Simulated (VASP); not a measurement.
# ZrPbO3 (Pm-3m) in VASP: a series of runs

Runs on ZrPbO3. Level: PBEsol. Tasks: single point, relaxation of cell and atoms.

Everything below comes from runs of VASP 6.6.1. Logs are shortened: lines on timing, memory, paths and dates and some standing lists are left out, and cuts for length are marked.

**1. The cell of the first run**

Symmetry: Pm-3m, No. 221, cubic system. The conventional cell has a = 4.141 Å, b = 4.141 Å, c = 4.141 Å, α = 90.00°, β = 90.00°, γ = 90.00°. Zr (site symmetry m-3m) has 6 O at 2.07 Å within 2.7 Å. Pb (site symmetry m-3m) has 12 O at 2.93 Å and 8 Zr at 3.59 Å within 3.9 Å. Within 2.7 Å of O (site symmetry 4/mmm) lie 2 Zr at 2.07 Å.

**2. Single point, PBEsol**

Contents of INCAR:

```
  PREC = Accurate
  ENCUT = 600
  EDIFF = 1E-6
  ISMEAR = 0
  SIGMA = 0.02
  LREAL = False
  LASPH = True
  NELM = 120
  ALGO = Normal
  ISIF = 2
  LWAVE = False
  LCHARG = False
  GGA = PS
  NBANDS = 30
  GGA_COMPAT = False
```

Contents of KPOINTS:

```
Automatic mesh
0
Gamma
  6 6 6
```

Contents of POSCAR:

```
ZrPbO3
1.0
    4.1411716663      0.0000000000      0.0000000000
    0.0000000000      4.1411716663      0.0000000000
    0.0000000000      0.0000000000      4.1411716663
Zr Pb O
1 1 3
Direct
    0.0000000000      0.0000000000      0.0000000000
    0.5000000000      0.5000000000      0.5000000000
    0.5000000000      0.0000000000      0.0000000000
    0.0000000000      0.0000000000      0.5000000000
    0.0000000000      0.5000000000      0.0000000000
```

Potentials or basis: VASP PAW PBE potentials, release 64 (Zr_sv, Pb_d, O).

Launch:

```
cat potpaw_PBE.64/Zr_sv/POTCAR potpaw_PBE.64/Pb_d/POTCAR potpaw_PBE.64/O/POTCAR > POTCAR
mpirun -np 1 vasp_std > vasp.out
```

OUTCAR:

```text
PREC = Accurate
   ENCUT = 600
   EDIFF = 1E-6
   ISMEAR = 0
   LREAL = False
   LASPH = True
   NELM = 120
   ISIF = 2
   GGA = PS

 ion  position               nearest neighbor table
   1  0.000  0.000  0.000-   3 2.07   4 2.07   5 2.07   4 2.07   5 2.07   3 2.07   2 3.59   2 3.59
                             2 3.59   2 3.59   2 3.59   2 3.59   2 3.59   2 3.59
   2  0.500  0.500  0.500-   3 2.93   4 2.93   5 2.93   3 2.93   5 2.93   3 2.93   4 2.93   3 2.93
                             4 2.93   5 2.93   5 2.93   4 2.93   1 3.59   1 3.59   1 3.59   1 3.59
   3  0.500  0.000  0.000-   1 2.07   1 2.07   2 2.93   2 2.93   2 2.93   2 2.93
   4  0.000  0.000  0.500-   1 2.07   1 2.07   2 2.93   2 2.93   2 2.93   2 2.93
   5  0.000  0.500  0.000-   1 2.07   1 2.07   2 2.93   2 2.93   2 2.93   2 2.93

  LATTYP: Found a simple cubic cell.
 ALAT       =     4.1411716663

  Lattice vectors:

 A1 = (   4.1411716663,   0.0000000000,   0.0000000000)
 A2 = (   0.0000000000,   4.1411716663,   0.0000000000)
 A3 = (   0.0000000000,   0.0000000000,   4.1411716663)

Analysis of symmetry for initial positions (statically):
=====================================================================
 Subroutine PRICEL returns:
 Original cell was already a primitive cell.

 Routine SETGRP: Setting up the symmetry group for a
 simple cubic supercell.

 Subroutine GETGRP returns: Found 48 space group operations
 (whereof 48 operations were pure point group operations)
 out of a pool of 48 trial point group operations.

The static configuration has the point symmetry O_h .

Analysis of symmetry for dynamics (positions and initial velocities):
=====================================================================
 Subroutine PRICEL returns:
 Original cell was already a primitive cell.

 Routine SETGRP: Setting up the symmetry group for a
 simple cubic supercell.

 Subroutine GETGRP returns: Found 48 space group operations
 (whereof 48 operations were pure point group operations)
 out of a pool of 48 trial point group operations.

The dynamic configuration has the point symmetry O_h .

 Subroutine INISYM returns: Found 48 space group operations
 (whereof 48 operations are pure point group operations),
 and found     1 'primitive' translations

----------------------------------------------------------------------------------------

                                     Primitive cell

  volume of cell :      71.0182

  direct lattice vectors                    reciprocal lattice vectors
     4.141171666  0.000000000  0.000000000     0.241477553  0.000000000  0.000000000
     0.000000000  4.141171666  0.000000000     0.000000000  0.241477553  0.000000000
     0.000000000  0.000000000  4.141171666     0.000000000  0.000000000  0.241477553

  length of vectors
     4.141171666  4.141171666  4.141171666     0.241477553  0.241477553  0.241477553

  position of ions in fractional coordinates (direct lattice)
     0.000000000  0.000000000  0.000000000
     0.500000000  0.500000000  0.500000000
     0.500000000  0.000000000  0.000000000
     0.000000000  0.000000000  0.500000000
     0.000000000  0.500000000  0.000000000

  ion indices of the primitive-cell ions
   primitive index   ion index
                 1           1
                 2           2
                 3           3
                 4           4
                 5           5

----------------------------------------------------------------------------------------

 KPOINTS: Automatic mesh

Automatic generation of k-mesh.
 Grid dimensions read from file:
 generate k-points for:    6    6    6

 Generating k-lattice:

  Cartesian coordinates                     Fractional coordinates (reciprocal lattice)
     0.040246259  0.000000000  0.000000000     0.166666667  0.000000000  0.000000000
     0.000000000  0.040246259  0.000000000     0.000000000  0.166666667  0.000000000
     0.000000000  0.000000000  0.040246259     0.000000000  0.000000000  0.166666667

  Length of vectors
     0.040246259  0.040246259  0.040246259

  Shift w.r.t. Gamma in fractional coordinates (k-lattice)
     0.000000000  0.000000000  0.000000000

 Subroutine IBZKPT returns following result:
 ===========================================

 Found     20 irreducible k-points:

 Following reciprocal coordinates:
            Coordinates               Weight
  0.000000  0.000000  0.000000      1.000000
  0.166667  0.000000  0.000000      6.000000
  0.333333  0.000000  0.000000      6.000000
  0.500000  0.000000  0.000000      3.000000
  0.166667  0.166667  0.000000     12.000000
  0.333333  0.166667  0.000000     24.000000
[... 12 lines left out ...]
  0.500000  0.500000  0.333333      6.000000
  0.500000  0.500000  0.500000      1.000000
   k-points           NKPTS =     20   k-points in BZ     NKDIM =     20   number of bands    NBANDS=     30
   number of dos      NEDOS =    301   number of ions     NIONS =      5
   total plane-waves  NPLWV =  46656
   dimension x,y,z NGX =    36 NGY =   36 NGZ =   36
   dimension x,y,z NGXF=    72 NGYF=   72 NGZF=   72
   ions per type =               1   1   3
   NGX,Y,Z   is equivalent  to a cutoff of  14.45, 14.45, 14.45 a.u.
   NGXF,Y,Z  is equivalent  to a cutoff of  28.90, 28.90, 28.90 a.u.
 SYSTEM =  unknown system
   PREC   = accura    normal or accurate (medium, high low for compatibility)
   ISTART =      0    job   : 0-new  1-cont  2-samecut
   ICHARG =      2    charge: 1-file 2-atom 10-const
   ISPIN  =      1    spin polarized calculation?
   LNONCOLLINEAR =      F non collinear calculations
   LSORBIT =      F    spin-orbit coupling
   LASPH  =      T    aspherical Exc in radial PAW
   ENCUT  =  600.0 eV  44.10 Ry    6.64 a.u.   8.27  8.27  8.27*2*pi/ulx,y,z
   NELM   =    120;   NELMIN=  2; NELMDL= -5     # of ELM steps
   EDIFF  = 0.1E-05   stopping-criterion for ELM
   LREAL  =      F    real-space projection
   EDIFFG = 0.1E-04   stopping-criterion for IOM
   NSW    =      0    number of steps for IOM
   IBRION =     -1    ionic relax: 0-MD 1-quasi-New 2-CG
   NFREE  =      0    steps in history (QN), initial steepest desc. (CG)
   ISIF   =      2    stress and relaxation
   ISYM   =      2    0-nonsym 1-usesym 2-fastsym
   POTIM  = 0.5000    time-step for ionic-motion
   TEBEG  =    0.0;   TEEND  =   0.0 temperature during run
   PSTRESS=    0.0 pullay stress
   NELECT =      44.0000    total number of electrons
   NUPDOWN=      -1.0000    fix difference up-down
   EMIN   =  10.00;   EMAX   =-10.00  energy-range for DOS
   EFERMI =   0.00;   METHOD = LEGACY
   ISMEAR =     0;   SIGMA  =   0.02  broadening in eV -4-tet -1-fermi 0-gaus
   EFERMI_NEDOS =   21; number of points for ismear=-14 and -15
   IALGO  =     38    algorithm
   IMIX   =      4    mixing-type and parameters
     AMIX     =   0.40;   BMIX     =  1.00
     AMIX_MAG =   1.60;   BMIX_MAG =  1.00
  volume/ion in A,a.u.               =      14.20        95.85
  Fermi-wavevector in a.u.,A,eV,Ry     =   1.395626  2.637351 26.501059  1.947773
  Thomas-Fermi vector in A             =   2.519060
   LORBIT       =      0    0 simple, 1 ext, 2 COOP (PROOUT), +10 PAW based schemes
   GGA     = PS    functional components
   LHFCALC =     F    Hartree Fock is set to
   AEXX    =    0.0000 exact exchange contribution
   IVDW    =     0    specifies the selected vdW correction
   LEPSILON=     F    determine dielectric tensor
   LRPA    =     F    only Hartree local field effects (RPA)
 non-spin polarized calculation
 Gauss-broadening in eV      SIGMA  =   0.02
  energy-cutoff  :      600.00
  volume of cell :       71.02
 maximum number of plane-waves:      2401
 NGX is ok and might be reduce to    36
   NGX = 17   NGY = 17   NGZ = 17

 number of electron      43.9999992 magnetization

 Free energy of the ion-electron system (eV)
  ---------------------------------------------------
  ext. energy  EPLUGINS =         0.00000000
  ---------------------------------------------------
  free energy    TOTEN  =       -41.10138548 eV

  energy without entropy =      -41.10138548  energy(sigma->0) =      -41.10138548

 E-fermi :   5.6184     XC(G=0): -11.2801

 val. band max:        5.4034663329   @ k =   0.5000   0.5000   0.0000
 cond. band min:       7.7335414606   @ k =   0.5000   0.0000   0.0000
 fundamental gap:      2.3300751277
 Fermi energy:         5.6183530611

 k-point     1 :       0.0000    0.0000    0.0000
  band No.  band energies     occupation
      1     -41.3395      2.00000
      2     -19.5829      2.00000
      3     -19.5829      2.00000
      4     -19.5829      2.00000
      5     -11.3340      2.00000
      6     -10.9181      2.00000
[... 22 lines left out ...]
     29      13.0624      0.00000
     30      13.0624      0.00000

 k-point     2 :       0.1667    0.0000    0.0000
  band No.  band energies     occupation
      1     -41.3385      2.00000
      2     -19.6619      2.00000
      3     -19.5812      2.00000
      4     -19.5812      2.00000
      5     -11.2228      2.00000
      6     -10.8779      2.00000
[... 22 lines left out ...]
     29      13.1081      0.00000
     30      13.9814      0.00000

 k-point     3 :       0.3333    0.0000    0.0000
  band No.  band energies     occupation
      1     -41.3364      2.00000
      2     -19.8116      2.00000
      3     -19.5776      2.00000
      4     -19.5776      2.00000
      5     -11.0908      2.00000
      6     -10.7795      2.00000
[... 22 lines left out ...]
     29      13.1721      0.00000
     30      15.2846      0.00000

 k-point     4 :       0.5000    0.0000    0.0000
  band No.  band energies     occupation
      1     -41.3354      2.00000
      2     -19.8829      2.00000
      3     -19.5758      2.00000
      4     -19.5758      2.00000
      5     -11.0413      2.00000
      6     -10.7134      2.00000
[... 484 lines left out ...]
     29      16.2580      0.00000
     30      17.2093      0.00000

 k-point    19 :       0.5000    0.5000    0.3333
  band No.  band energies     occupation
      1     -41.3282      2.00000
      2     -19.8652      2.00000
      3     -19.8652      2.00000
      4     -19.7930      2.00000
      5     -10.5736      2.00000
      6     -10.4278      2.00000
[... 22 lines left out ...]
     29      15.9422      0.00000
     30      16.9505      0.00000

 k-point    20 :       0.5000    0.5000    0.5000
  band No.  band energies     occupation
      1     -41.3272      2.00000
      2     -19.8632      2.00000
      3     -19.8632      2.00000
      4     -19.8632      2.00000
      5     -10.4714      2.00000
      6     -10.4714      2.00000
[... 22 lines left out ...]
     29      15.8905      0.00000
     30      15.8905      0.00000

------------------------ aborting loop because EDIFF is reached ----------------------------------------

  FORCE on cell =-STRESS in cart. coord.  units (eV):
  Direction    XX          YY          ZZ          XY          YZ          ZX
  --------------------------------------------------------------------------------------
  -------------------------------------------------------------------------------------
  Total        0.0505983      0.0505983      0.0505983      0.0000000      0.0000000     -0.0000000
  in kB        1.1415013      1.1415013      1.1415013      0.0000000      0.0000000     -0.0000000
  external PRESSURE =       1.1415013 kB  Pullay stress =       0.0000000 kB

 VOLUME and BASIS-vectors are now :
 -----------------------------------------------------------------------------
  energy-cutoff  :      600.00
  volume of cell :       71.02
      direct lattice vectors                 reciprocal lattice vectors
     4.141171666  0.000000000  0.000000000     0.241477553  0.000000000  0.000000000
     0.000000000  4.141171666  0.000000000     0.000000000  0.241477553  0.000000000
     0.000000000  0.000000000  4.141171666     0.000000000  0.000000000  0.241477553

 POSITION                                       TOTAL-FORCE (eV/Angst)
 -----------------------------------------------------------------------------------
      0.00000      0.00000      0.00000         0.000000      0.000000      0.000000
      2.07059      2.07059      2.07059         0.000000      0.000000      0.000000
      2.07059      0.00000      0.00000         0.000000      0.000000      0.000000
      0.00000      0.00000      2.07059         0.000000      0.000000      0.000000
      0.00000      2.07059      0.00000         0.000000      0.000000      0.000000
 -----------------------------------------------------------------------------------
    total drift:                                0.000000      0.000000     -0.000000

  FREE ENERGIE OF THE ION-ELECTRON SYSTEM (eV)
  ---------------------------------------------------
  free  energy   TOTEN  =       -41.1013854795 eV

  energy  without entropy=      -41.1013854795  energy(sigma->0) =      -41.10138548
```

Wall time 34 s (1 thread of Intel Xeon 8259CL, shared host); peak memory 0.23 GiB.

Results:

* Free energy: -41.1014 eV
* Pressure: 0.1 GPa
* Band gap on the k mesh: 2.33 eV (least direct gap 2.36 eV)

Caveat: the PAW data sets were made with another functional, which shifts forces and pressure a little; spin-orbit coupling is left out, which moves the levels of the heavy elements.

**3. Relaxation of cell and atoms, PBEsol**

This run uses another cell than the first one, of 14.91 Å³/atom.

Contents of INCAR:

```
PREC     = Accurate       # precision mode
ENCUT    = 600            # plane-wave cutoff, eV
EDIFF    = 1E-7           # SCF threshold, eV
ISMEAR   = 0              # smearing method
SIGMA    = 0.02           # smearing width, eV
LREAL    = False          # projectors in reciprocal space
LASPH    = True           # aspherical terms in the spheres
NELM     = 120            # most SCF steps
ALGO     = Normal         # electronic algorithm
ISIF     = 3              # what is computed and relaxed
LWAVE    = False          # write WAVECAR
LCHARG   = False          # write CHGCAR
GGA      = PS             # functional
IBRION   = 2              # ionic algorithm
NSW      = 100            # ionic steps
EDIFFG   = -0.002         # ionic threshold
GGA_COMPAT= False        
NELMIN   = 4
```

KPOINTS is that of step 2.

Edit POSCAR of step 2 so:

```diff
@@ -2,5 +2,5 @@
 1.0
-    4.1411716663      0.0000000000      0.0000000000
-    0.0000000000      4.1411716663      0.0000000000
-    0.0000000000      0.0000000000      4.1411716663
+    4.2089330000      0.0000000000      0.0000000000
+    0.0000000000      4.2089330000      0.0000000000
+    0.0000000000      0.0000000000      4.2089330000
 Zr Pb O
```

Potentials or basis: VASP PAW PBE potentials, release 64 (Zr_sv, Pb_d, O).

Launch:

```
cat potpaw_PBE.64/Zr_sv/POTCAR potpaw_PBE.64/Pb_d/POTCAR potpaw_PBE.64/O/POTCAR > POTCAR
mpirun -np 1 vasp_std > vasp.out
```

Wall time 3.5 min (1 thread of Intel Xeon 8259CL, shared host); peak memory 0.25 GiB.

The run converged. Its results:

- Free energy: -41.1081 eV
- Relaxed volume: 14.21 Å³/atom
- Relaxed cell: a = 4.142 Å, b = 4.142 Å, c = 4.142 Å, α = 90.00°, β = 90.00°, γ = 90.00°
- Space group after relaxing (to 0.1 Å): Pm-3m (No. 221)
- Energy gained by relaxing: 16.8 meV/atom
- Ionic steps: 6
- Pressure after relaxing: 0.0 GPa
- Band gap on the k mesh: 2.33 eV (least direct gap 2.36 eV)

The path:
```tsv
step	energy change (eV)	largest force (eV/Å)	pressure (GPa)	volume (Å³)
1	0.0000	0.0000	-7.35	74.56
2	0.0242	0.0000	10.00	67.42
3	-0.0839	0.0000	-0.09	71.09
4	-0.0839	0.0000	0.08	71.02
5	-0.0839	0.0000	-0.08	71.09
6	-0.0839	0.0000	0.00	71.06
```

Final structure:
```
Zr Pb O
1.0
     4.14192    0.00000    0.00000
     0.00000    4.14192    0.00000
     0.00000    0.00000    4.14192
Zr Pb O
1 1 3
Cartesian
  0.0000 0.0000 0.0000
  2.0710 2.0710 2.0710
  2.0710 0.0000 0.0000
  0.0000 0.0000 2.0710
  0.0000 2.0710 0.0000
```

Levels at points of the mesh, in eV from the valence-band top:
```
           k point  band 19  band 20  band 21  band 22  band 23  band 24  band 25  band 26
(0.00, 0.00, 0.00)    -1.04    -0.39    -0.39    -0.39     3.69     3.69     3.69     6.48
(0.50, 0.00, 0.00)    -1.28    -0.44    -0.44    -0.03     2.33     3.73     5.09     5.09
(0.50, 0.50, 0.00)    -2.11    -1.60    -0.76     0.00     4.30     4.44     4.44     5.94
(0.50, 0.50, 0.50)    -3.55    -0.03    -0.03    -0.03     5.68     5.68     5.68     7.28
```

Caveat: the PAW data sets were made with another functional, which shifts forces and pressure a little; spin-orbit coupling is left out, which moves the levels of the heavy elements. A k mesh can miss the band edges.
